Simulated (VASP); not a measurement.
# SnAs: the relaxed cell at several levels, part 2 of 3

Aim: relax SnAs at several levels and hold each cell against experiment. LASPH is on for some levels and off for others; the table marks which. The start is a computed cell from the Materials Project.

VASP 6.6.1, plane waves and PAW; the level of theory is named at each step.

Still holding for the runs below: This run has no spin polarisation. Its electron count is odd, so without a moment it is a metal by construction. The k-mesh is coarse for a metal.

So far. Step 2 (Relaxation with LDA, k-mesh 8×8×8): It ends with forces that vanish by symmetry and a pressure of 0.01 GPa. The conventional cell has a = 5.680 Å.

## Step 3: Relaxation with PBEsol, k-mesh 8×8×8

This step: PBEsol; plane waves and PAW (Sn_d, As) (VASP 6.6.1).

PBEsol restores the gradient expansion of exchange and is tuned for the cells of solids.

File INCAR:

```
SYSTEM = SnAs
PREC = Accurate
ENCUT = 520
EDIFF = 1E-06
NELM = 100
ISMEAR = -1
SIGMA = 0.05
LREAL = .FALSE.
ALGO = Normal
GGA = PS
NBANDS = 15
LORBIT = 11
LWAVE = .FALSE.
LCHARG = .FALSE.
KPAR = 2
IBRION = 2
NSW = 60
ISIF = 3
EDIFFG = -0.01
```

File POSCAR:

```
SnAs
1.0
    0.0000000000      2.8768709376      2.8768709376
    2.8768709376      0.0000000000      2.8768709376
    2.8768709376      2.8768709376      0.0000000000
Sn As
1 1
Direct
    0.5000000000      0.5000000000      0.5000000000
    0.0000000000      0.0000000000      0.0000000000
```

File KPOINTS:

```
Automatic mesh
0
Gamma
8 8 8
0 0 0
```

PAW data sets: Sn_d and As (PBE family, release 64).

Started as:

```
$ mpirun -np 2 vasp_std
```

What it wrote:

```text
[banner, memory and clock lines left out]
running    2 mpi-ranks, on    1 nodes
 distrk:  each k-point on    1 cores,    2 groups
 distr:  one band on    1 cores,    1 groups

 POSCAR found type information on POSCAR SnAs
 POSCAR found :  2 types and       2 ions
 [... a notice as in an earlier step ...]

 LDA part: xc-table for (Slater+PW92), standard interpolation
 POSCAR, INCAR and KPOINTS ok, starting setup
 FFT: planning ... GRIDC
 FFT: planning ... GRID_SOFT
 FFT: planning ... GRID
 WAVECAR not read
 entering main loop
       N       E                     dE             d eps       ncg     rms          rms(c)
DAV:   1     0.109772879831E+03    0.10977E+03   -0.97598E+03   884   0.161E+03
DAV:   2    -0.121192575893E+01   -0.11098E+03   -0.10815E+03   961   0.362E+02
DAV:   3    -0.944562181069E+01   -0.82337E+01   -0.81653E+01  1108   0.839E+01
DAV:   4    -0.961768678362E+01   -0.17206E+00   -0.17203E+00  1010   0.133E+01
DAV:   5    -0.962274022227E+01   -0.50534E-02   -0.50534E-02  1139   0.229E+00    0.266E+00
DAV:   6    -0.951657810249E+01    0.10616E+00   -0.20364E-01  1301   0.483E+00    0.156E+00
DAV:   7    -0.950831034594E+01    0.82678E-02   -0.46945E-02  1168   0.176E+00    0.523E-01
DAV:   8    -0.950740005357E+01    0.91029E-03   -0.43370E-03  1101   0.737E-01    0.678E-02
DAV:   9    -0.950738230549E+01    0.17748E-04   -0.45835E-04  1230   0.251E-01    0.571E-02
DAV:  10    -0.950738095601E+01    0.13495E-05   -0.36777E-05  1059   0.457E-02    0.323E-02
DAV:  11    -0.950737786587E+01    0.30901E-05   -0.13684E-05  1323   0.396E-02    0.426E-03
DAV:  12    -0.950737763308E+01    0.23279E-06   -0.13145E-06   803   0.107E-02
   1 F= -.95073776E+01 E0= -.95024231E+01  d E =-.950738E+01
 curvature:   0.00 expect dE= 0.000E+00 dE for cont linesearch  0.000E+00
 trial: gam= 0.00000 g(F)=  0.111E-58 g(S)=  0.106E-01 ort = 0.000E+00 (trialstep = 0.100E+01)
 search vector abs. value=  0.106E-01
 bond charge predicted
       N       E                     dE             d eps       ncg     rms          rms(c)
DAV:   1    -0.963083709537E+01   -0.12346E+00   -0.24956E+00  1066   0.260E+01    0.191E+00
DAV:   2    -0.953419953573E+01    0.96638E-01   -0.15822E-01  1087   0.745E+00    0.853E-01
DAV:   3    -0.951072941652E+01    0.23470E-01   -0.62951E-02  1095   0.429E+00    0.125E-01
DAV:   4    -0.951019663204E+01    0.53278E-03   -0.24556E-03   912   0.536E-01    0.634E-02
DAV:   5    -0.950994260762E+01    0.25402E-03   -0.19459E-04  1253   0.139E-01    0.126E-02
DAV:   6    -0.950993574815E+01    0.68595E-05   -0.15770E-05  1094   0.577E-02    0.638E-03
DAV:   7    -0.950993566780E+01    0.80349E-07   -0.14979E-06   708   0.121E-02
   2 F= -.95099357E+01 E0= -.95049585E+01  d E =-.255803E-02
 trial-energy change:   -0.002558  1 .order   -0.002679   -0.010561    0.005202
 step:   0.6596(harm=  0.6700)  dis= 0.00000  next Energy=    -9.510826 (dE=-0.345E-02)
 bond charge predicted
       N       E                     dE             d eps       ncg     rms          rms(c)
DAV:   1    -0.952477113081E+01   -0.14835E-01   -0.29963E-01  1073   0.943E+00    0.643E-01
DAV:   2    -0.951375656481E+01    0.11015E-01   -0.17677E-02  1080   0.243E+00    0.291E-01
DAV:   3    -0.951096484142E+01    0.27917E-02   -0.78185E-03  1125   0.149E+00    0.406E-02
DAV:   4    -0.951089667485E+01    0.68167E-04   -0.30289E-04   961   0.198E-01    0.206E-02
DAV:   5    -0.951086060940E+01    0.36065E-04   -0.21767E-05  1361   0.449E-02    0.539E-03
DAV:   6    -0.951085821975E+01    0.23896E-05   -0.40686E-06   947   0.337E-02    0.208E-03
DAV:   7    -0.951085801172E+01    0.20803E-06   -0.21659E-07   491   0.543E-03
   3 F= -.95108580E+01 E0= -.95058680E+01  d E =-.348038E-02
 curvature:  -0.33 expect dE=-0.297E-07 dE for cont linesearch -0.297E-07
 trial: gam= 0.00000 g(F)=  0.106E-58 g(S)=  0.886E-07 ort =-0.306E-04 (trialstep = 0.932E+00)
 search vector abs. value=  0.887E-07
 reached required accuracy - stopping structural energy minimisation
```

Run time: 21 s. Hardware: 2 MPI ranks of Intel Xeon Platinum 8259CL at 2.50GHz (Skylake/Cascade Lake), shared host; peak memory 0.34 GiB; 41 s of CPU time.

OUTCAR, selected parts (step 3):

```text
The static configuration has the point symmetry O_h .

 Found     29 irreducible k-points:

   NELECT =      19.0000    total number of electrons

 E-fermi :   6.8357

 k-point     1 :       0.0000    0.0000    0.0000
  band No.  band energies     occupation
    ...
      6      -6.2592      2.00000
      7       4.2866      2.00000
      8       5.8607      2.00000
      9       5.8607      2.00000
     10       5.8607      2.00000
     11      12.4207      0.00000
     12      12.4207      0.00000
     13      12.4207      0.00000
     14      12.9430      0.00000
     15      12.9430      0.00000

 k-point     2 :       0.1250    0.0000    0.0000
  band No.  band energies     occupation
    ...
      6      -6.0715      2.00000
      7       2.9630      2.00000
      8       5.8821      2.00000
      9       5.8821      2.00000
     10       6.8098      1.25379
     11      11.3980      0.00000
     12      11.3980      0.00000
     13      11.4510      0.00000
     14      12.9479      0.00000
     15      13.3840      0.00000

  Total        0.0011067      0.0011067      0.0011067      0.0000000      0.0000000      0.0000000
  in kB        0.0379215      0.0379215      0.0379215      0.0000000      0.0000000      0.0000000
  external PRESSURE =       0.0379215 kB  Pullay stress =       0.0000000 kB

  energy-cutoff  :      520.00
  volume of cell :       46.76
      direct lattice vectors                 reciprocal lattice vectors
    -0.000000000  2.859384633  2.859384633    -0.174862799  0.174862799  0.174862799
     2.859384633 -0.000000000  2.859384633     0.174862799 -0.174862799  0.174862799
     2.859384633  2.859384633  0.000000000     0.174862799  0.174862799 -0.174862799

 POSITION                                       TOTAL-FORCE (eV/Angst)
 -----------------------------------------------------------------------------------
      2.85938      2.85938      2.85938         0.000000     -0.000000     -0.000000
      0.00000      0.00000      0.00000        -0.000000      0.000000      0.000000
 -----------------------------------------------------------------------------------
    total drift:                                0.000000      0.000000      0.000000

  FREE ENERGIE OF THE ION-ELECTRON SYSTEM (eV)
  ---------------------------------------------------
  free  energy   TOTEN  =        -9.5108580117 eV

  energy  without entropy=       -9.5008778906  energy(sigma->0) =       -9.50586795

 total charge
# of ion       s       p       d       tot
------------------------------------------
    1        1.224   0.946  10.017  12.187
    2        1.265   1.445   0.034   2.744
--------------------------------------------------
tot          2.489   2.391  10.050  14.930

[... 8 parts as in an earlier step ...]

[... 5 further parts left out ...]
```

CONTCAR:

```
SnAs
   1.00000000000000
    -0.0000000000000000    2.8593846327579682    2.8593846327579682
     2.8593846327579682   -0.0000000000000000    2.8593846327579682
     2.8593846327579682    2.8593846327579682    0.0000000000000000
  Sn              As
     1     1
Direct
     0.5000000000000000    0.5000000000000000    0.5000000000000000
     0.0000000000000000    0.0000000000000000    0.0000000000000000
```

The PAW data sets were made with PBE, which is usual practice but a small mismatch for other functionals.

Step by step:

```
step  energy less that of the first step (eV)  largest force (eV/Å)  pressure (GPa)  volume (Å³)
   1                                   0.0000                0.0000           -1.29        47.62
   2                                  -0.0026                0.0000            0.65        46.32
   3                                  -0.0035                0.0000            0.00        46.76
```

```
conventional cell, symmetrised  before  after  change
                         a (Å)   5.754  5.719  -0.6 %
                         b (Å)   5.754  5.719  -0.6 %
                         c (Å)   5.754  5.719  -0.6 %
              volume (Å³/atom)   23.81  23.38  -1.8 %
```

Final coordinates:

```
Sn As
1.0
     0.00000    2.85938    2.85938
     2.85938    0.00000    2.85938
     2.85938    2.85938    0.00000
Sn As
1 1
Direct
  0.50000 0.50000 0.50000
  0.00000 0.00000 0.00000
```

Numbers from this step:

* free energy (TOTEN): -9.511 eV
* energy at zero smearing: -9.506 eV
* Fermi energy: 6.836 eV
* pressure: 0.003792 GPa
* SCF cycles over all ionic steps: 26

It ends at 23.38 Å³/atom, -1.8 % from the start, with 0.00 GPa left. The conventional cell has a = 5.719 Å.

## Step 4: Relaxation with r2SCAN, k-mesh 8×8×8

This step: r2SCAN; plane waves and PAW (Sn_d, As) (VASP 6.6.1).

r2SCAN adds the kinetic-energy density, costs more than a GGA and is run with LASPH.

INCAR: that of step 3 with these lines changed.

```diff
@@ -9,3 +9,4 @@
 ALGO = Normal
-GGA = PS
+METAGGA = R2SCAN
+LASPH = .TRUE.
 NBANDS = 15
```

POSCAR is that of step 3.

KPOINTS is that of step 3.

Started as:

```
$ mpirun -np 2 vasp_std
```

What it wrote:

```text
[banner, memory and clock lines left out]
running    2 mpi-ranks, on    1 nodes
[...]
[... a notice as in an earlier step ...]

 LDA part: xc-table for (None), standard interpolation
 POSCAR, INCAR and KPOINTS ok, starting setup
[...]
entering main loop
       N       E                     dE             d eps       ncg     rms          rms(c)
DAV:   1     0.805768304999E+02    0.80577E+02   -0.10068E+04   884   0.166E+03
DAV:   2    -0.335822454932E+02   -0.11416E+03   -0.11124E+03   961   0.373E+02
DAV:   3    -0.422712511525E+02   -0.86890E+01   -0.86180E+01  1108   0.876E+01
DAV:   4    -0.424594982538E+02   -0.18825E+00   -0.18821E+00  1010   0.141E+01
[...]
DAV:  10    -0.395262160004E+02   -0.79838E-05   -0.99284E-05  1143   0.135E-01    0.292E-02
DAV:  11    -0.395262222016E+02   -0.62012E-05   -0.14106E-05  1108   0.464E-02    0.541E-03
DAV:  12    -0.395262229311E+02   -0.72952E-06   -0.32145E-06   996   0.290E-02
   1 F= -.39526223E+02 E0= -.39522246E+02  d E =-.395262E+02
[...]
reached required accuracy - stopping structural energy minimisation
```

The job ended after 38 s (2 MPI ranks; peak memory 0.33 GiB).

OUTCAR, selected parts (step 4):

```text
  Total        0.0104582      0.0104582      0.0104582      0.0000000     -0.0000000      0.0000000
  in kB        0.3518660      0.3518660      0.3518660      0.0000000     -0.0000000      0.0000000
  external PRESSURE =       0.3518660 kB  Pullay stress =       0.0000000 kB

 POSITION                                       TOTAL-FORCE (eV/Angst)
 -----------------------------------------------------------------------------------
      2.87687      2.87687      2.87687         0.000000     -0.000000      0.000000
      0.00000      0.00000      0.00000        -0.000000      0.000000     -0.000000
 -----------------------------------------------------------------------------------
    total drift:                                0.000000      0.000000      0.000000

  FREE ENERGIE OF THE ION-ELECTRON SYSTEM (eV)
  ---------------------------------------------------
  free  energy   TOTEN  =       -39.5262229311 eV

  energy  without entropy=      -39.5182685597  energy(sigma->0) =      -39.52224575

[... 2 parts as in an earlier step ...]

[... 2 further parts left out ...]
[key lines of the parts left out:]
E-fermi :   6.7454
```

Little changed from the start: no atom moved by 0.005 Å and no cell edge by 0.1 %.

It ends at 23.81 Å³/atom, under 0.05 % from the start, with 0.04 GPa left. The conventional cell has a = 5.754 Å.

## Step 5: Relaxation with r2SCAN + rVV10, k-mesh 8×8×8

This step: r2SCAN with rVV10; plane waves and PAW (Sn_d, As) (VASP 6.6.1).

LUSE_VDW switches on a nonlocal correlation term for dispersion.

INCAR: that of step 4 with these lines changed.

```diff
@@ -10,2 +10,6 @@
 METAGGA = R2SCAN
+LUSE_VDW = .TRUE.
+IVDW_NL = 2
+BPARAM = 11.95
+CPARAM = 0.0093
 LASPH = .TRUE.
```

POSCAR is that of step 4.

KPOINTS is that of step 4.

Started as:

```
$ mpirun -np 2 vasp_std
```

What it wrote:

```text
[banner, memory and clock lines left out]
running    2 mpi-ranks, on    1 nodes
[...]
|                                                                             |
|               ----> ADVICE to this user running VASP <----                  |
|                                                                             |
|     You have switched on vdW-DFT.                                           |
|     This routine was written and supplied by Jiri Klimes. We recommend      |
|     that you carefully read and cite the following publications:            |
|       J. Klimes, D.R. Bowler, A. Michelides                                 |
|          J. Phys.: Cond Matt. 22 022201 (2010)                              |
|       J. Klimes, D.R. Bowler, A. Michelides                                 |
|          Phys. Rev. B. 83, 195131 (2011)                                    |
|     and references therein.                                                 |
|                                                                             |

[...]
DAV:   4    -0.390835885890E+02    0.34754E-04   -0.11349E-04   996   0.121E-01    0.100E-02
Total rVV10 correction in eV:      0.4408842    21.5668736
Total rVV10 correction in eV:      0.4408842    21.5668736
DAV:   5    -0.390835852669E+02    0.33222E-05   -0.42706E-06  1175   0.207E-02    0.822E-03
Total rVV10 correction in eV:      0.4409144    21.5668736
Total rVV10 correction in eV:      0.4409144    21.5668736
DAV:   6    -0.390835819923E+02    0.32746E-05   -0.31498E-06   979   0.194E-02    0.182E-03
Total rVV10 correction in eV:      0.4409259    21.5668736
Total rVV10 correction in eV:      0.4409259    21.5668736
DAV:   7    -0.390835806394E+02    0.13528E-05   -0.13100E-06   554   0.153E-02    0.119E-03
Total rVV10 correction in eV:      0.4409300    21.5668736
Total rVV10 correction in eV:      0.4409300    21.5668736
DAV:   8    -0.390835809474E+02   -0.30799E-06   -0.20781E-07   477   0.390E-03
Total rVV10 correction in eV:      0.4409278    21.5668736
Total rVV10 correction in eV:      0.4409278    21.5668736
Total rVV10 correction in eV:      0.4409291    21.5668736
Total rVV10 correction in eV:      0.4409291    21.5668736
   3 F= -.39083581E+02 E0= -.39079458E+02  d E =-.120189E-02
[...]
reached required accuracy - stopping structural energy minimisation
```

Run time: 3.5 min. Hardware: 2 MPI ranks; peak memory 0.56 GiB.

OUTCAR, selected parts (step 5):

```text
  Total        0.0061669      0.0061669      0.0061669      0.0000000      0.0000000      0.0000000
  in kB        0.2097210      0.2097210      0.2097210      0.0000000      0.0000000      0.0000000
  external PRESSURE =       0.2097210 kB  Pullay stress =       0.0000000 kB

 POSITION                                       TOTAL-FORCE (eV/Angst)
 -----------------------------------------------------------------------------------
      2.86661      2.86661      2.86661         0.000000     -0.000000     -0.000000
      0.00000      0.00000      0.00000         0.000000      0.000000      0.000000
 -----------------------------------------------------------------------------------
    total drift:                                0.000000      0.000000      0.000000

  FREE ENERGIE OF THE ION-ELECTRON SYSTEM (eV)
  ---------------------------------------------------
  free  energy   TOTEN  =       -39.0835809474 eV

  energy  without entropy=      -39.0753344556  energy(sigma->0) =      -39.07945770

[... 2 parts as in an earlier step ...]

[... 2 further parts left out ...]
[key lines of the parts left out:]
E-fermi :   6.8655
```

The steps of the relaxation:

| step | energy less that of the first step (eV) | largest force (eV/Å) | pressure (GPa) | volume (Å³) |
| --- | --- | --- | --- | --- |
| 1 | 0.0000 | 0.0000 | -0.74 | 47.62 |
| 2 | -0.0009 | 0.0000 | 0.39 | 46.86 |
| 3 | -0.0012 | 0.0000 | 0.02 | 47.11 |

| conventional cell, symmetrised | before | after | change |
| --- | --- | --- | --- |
| a (Å) | 5.754 | 5.733 | -0.4 % |
| b (Å) | 5.754 | 5.733 | -0.4 % |
| c (Å) | 5.754 | 5.733 | -0.4 % |
| volume (Å³/atom) | 23.81 | 23.56 | -1.1 % |

The relaxed structure:

```cif
data_structure
_symmetry_space_group_name_H-M 'P 1'
_symmetry_Int_Tables_number 1
_cell_length_a 4.0540
_cell_length_b 4.0540
_cell_length_c 4.0540
_cell_angle_alpha 60.000
_cell_angle_beta 60.000
_cell_angle_gamma 60.000
_cell_volume 47.11
loop_
_atom_site_label
_atom_site_type_symbol
_atom_site_fract_x
_atom_site_fract_y
_atom_site_fract_z
_atom_site_occupancy
Sn1 Sn 0.50000 0.50000 0.50000 1
As2 As 0.00000 0.00000 0.00000 1
```

It ends at 23.56 Å³/atom, -1.1 % from the start, with 0.02 GPa left. The conventional cell has a = 5.733 Å. Against plain r2SCAN, the dispersion term moves a by -0.4 %.

## Step 6: Relaxation with optB86b-vdW, k-mesh 8×8×8

This step: optB86b-vdW; plane waves and PAW (Sn_d, As) (VASP 6.6.1).

optB86b-vdW pairs nonlocal correlation with a less repulsive exchange of B86b form.

INCAR: that of step 5 with these lines changed.

```diff
@@ -9,7 +9,7 @@
 ALGO = Normal
-METAGGA = R2SCAN
+GGA = MK
+AGGAC = 0
 LUSE_VDW = .TRUE.
-IVDW_NL = 2
-BPARAM = 11.95
-CPARAM = 0.0093
+PARAM1 = 0.1234
+PARAM2 = 1
 LASPH = .TRUE.
```

POSCAR is that of step 5.

KPOINTS is that of step 5.

Started as:

```
$ mpirun -np 2 vasp_std
```

What it wrote:

```text
[banner, memory and clock lines left out]
running    2 mpi-ranks, on    1 nodes
[...]
[... a notice as in an earlier step ...]

 [... a notice as in an earlier step ...]

 LDA part: xc-table for (Slater+PW92), standard interpolation
 POSCAR, INCAR and KPOINTS ok, starting setup
[...]
entering main loop
       N       E                     dE             d eps       ncg     rms          rms(c)
DAV:   1     0.115698420468E+03    0.11570E+03   -0.97772E+03   884   0.161E+03
DAV:   2     0.435970397785E+01   -0.11134E+03   -0.10851E+03   961   0.364E+02
DAV:   3    -0.399107479143E+01   -0.83508E+01   -0.82796E+01  1108   0.846E+01
DAV:   4    -0.416727430777E+01   -0.17620E+00   -0.17616E+00  1017   0.135E+01
[...]
DAV:  10    -0.406980780580E+01   -0.24046E-05   -0.49231E-05  1010   0.504E-02    0.365E-02
DAV:  11    -0.406980804313E+01   -0.23733E-06   -0.16160E-05  1105   0.350E-02    0.942E-03
DAV:  12    -0.406980776059E+01    0.28254E-06   -0.36108E-06  1059   0.196E-02
[...]
DAV:   5    -0.407113024616E+01    0.12262E-03   -0.83103E-05  1347   0.855E-02    0.113E-02
DAV:   6    -0.407112270412E+01    0.75420E-05   -0.18117E-05  1122   0.711E-02    0.401E-03
DAV:   7    -0.407112239174E+01    0.31238E-06   -0.10056E-06   554   0.112E-02
   2 F= -.40711224E+01 E0= -.40664934E+01  d E =-.131463E-02
 trial-energy change:   -0.001315  1 .order   -0.001318   -0.004463    0.001827
 step:   0.7096(harm=  0.7096)  dis= 0.00000  next Energy=    -4.071391 (dE=-0.158E-02)
[...]
N       E                     dE             d eps       ncg     rms          rms(c)
DAV:   1    -0.407559526503E+01   -0.44726E-02   -0.89260E-02  1073   0.496E+00    0.353E-01
DAV:   2    -0.407225564071E+01    0.33396E-02   -0.54442E-03  1080   0.133E+00    0.159E-01
DAV:   3    -0.407143194213E+01    0.82370E-03   -0.23251E-03  1111   0.798E-01    0.225E-02
DAV:   4    -0.407141635505E+01    0.15587E-04   -0.86943E-05   968   0.105E-01    0.117E-02
DAV:   5    -0.407140921380E+01    0.71413E-05   -0.71013E-06  1326   0.254E-02    0.278E-03
DAV:   6    -0.407140929903E+01   -0.85230E-07   -0.91252E-07   554   0.157E-02
   3 F= -.40714093E+01 E0= -.40667713E+01  d E =-.160154E-02
[...]
reached required accuracy - stopping structural energy minimisation
```

It took 1.9 min on 2 MPI ranks; peak memory 0.72 GiB; 3.7 min of CPU time.

OUTCAR, selected parts (step 6):

```text
  Total       -0.0053424     -0.0053424     -0.0053424     -0.0000000      0.0000000      0.0000000
  in kB       -0.1774710     -0.1774710     -0.1774710     -0.0000000      0.0000000      0.0000000
  external PRESSURE =      -0.1774710 kB  Pullay stress =       0.0000000 kB

 POSITION                                       TOTAL-FORCE (eV/Angst)
 -----------------------------------------------------------------------------------
      2.88910      2.88910      2.88910        -0.000000      0.000000      0.000000
      0.00000      0.00000      0.00000         0.000000     -0.000000     -0.000000
 -----------------------------------------------------------------------------------
    total drift:                                0.000000      0.000000      0.000000

  FREE ENERGIE OF THE ION-ELECTRON SYSTEM (eV)
  ---------------------------------------------------
  free  energy   TOTEN  =        -4.0714092990 eV

  energy  without entropy=       -4.0621332909  energy(sigma->0) =       -4.06677129

[... 2 parts as in an earlier step ...]

[... 2 further parts left out ...]
[key lines of the parts left out:]
E-fermi :   6.5163
```

It ends at 24.11 Å³/atom, +1.3 % from the start, with -0.02 GPa left. The conventional cell has a = 5.778 Å.

(Part 2 of 3 ends here.)

[Lines on the potential files, build, host, timing and source positions are cut from VASP's logs without a mark.]

[Logs are printed without paths, hosts, clocks, repeated set-up lines and the standing remarks that a program may print on its own settings, such as how far it seeks lower states.]

[Hosts, paths, dates, database ids (printed as entryN), source tags and the programs' standing remarks are cut or masked in the printed files.]

[A measured line is paired with the nearest computed mode of its activity, which favours agreement.]

[In band tables of VASP the shares of atoms and orbitals are scaled to a sum of 1 inside the atoms' spheres.]
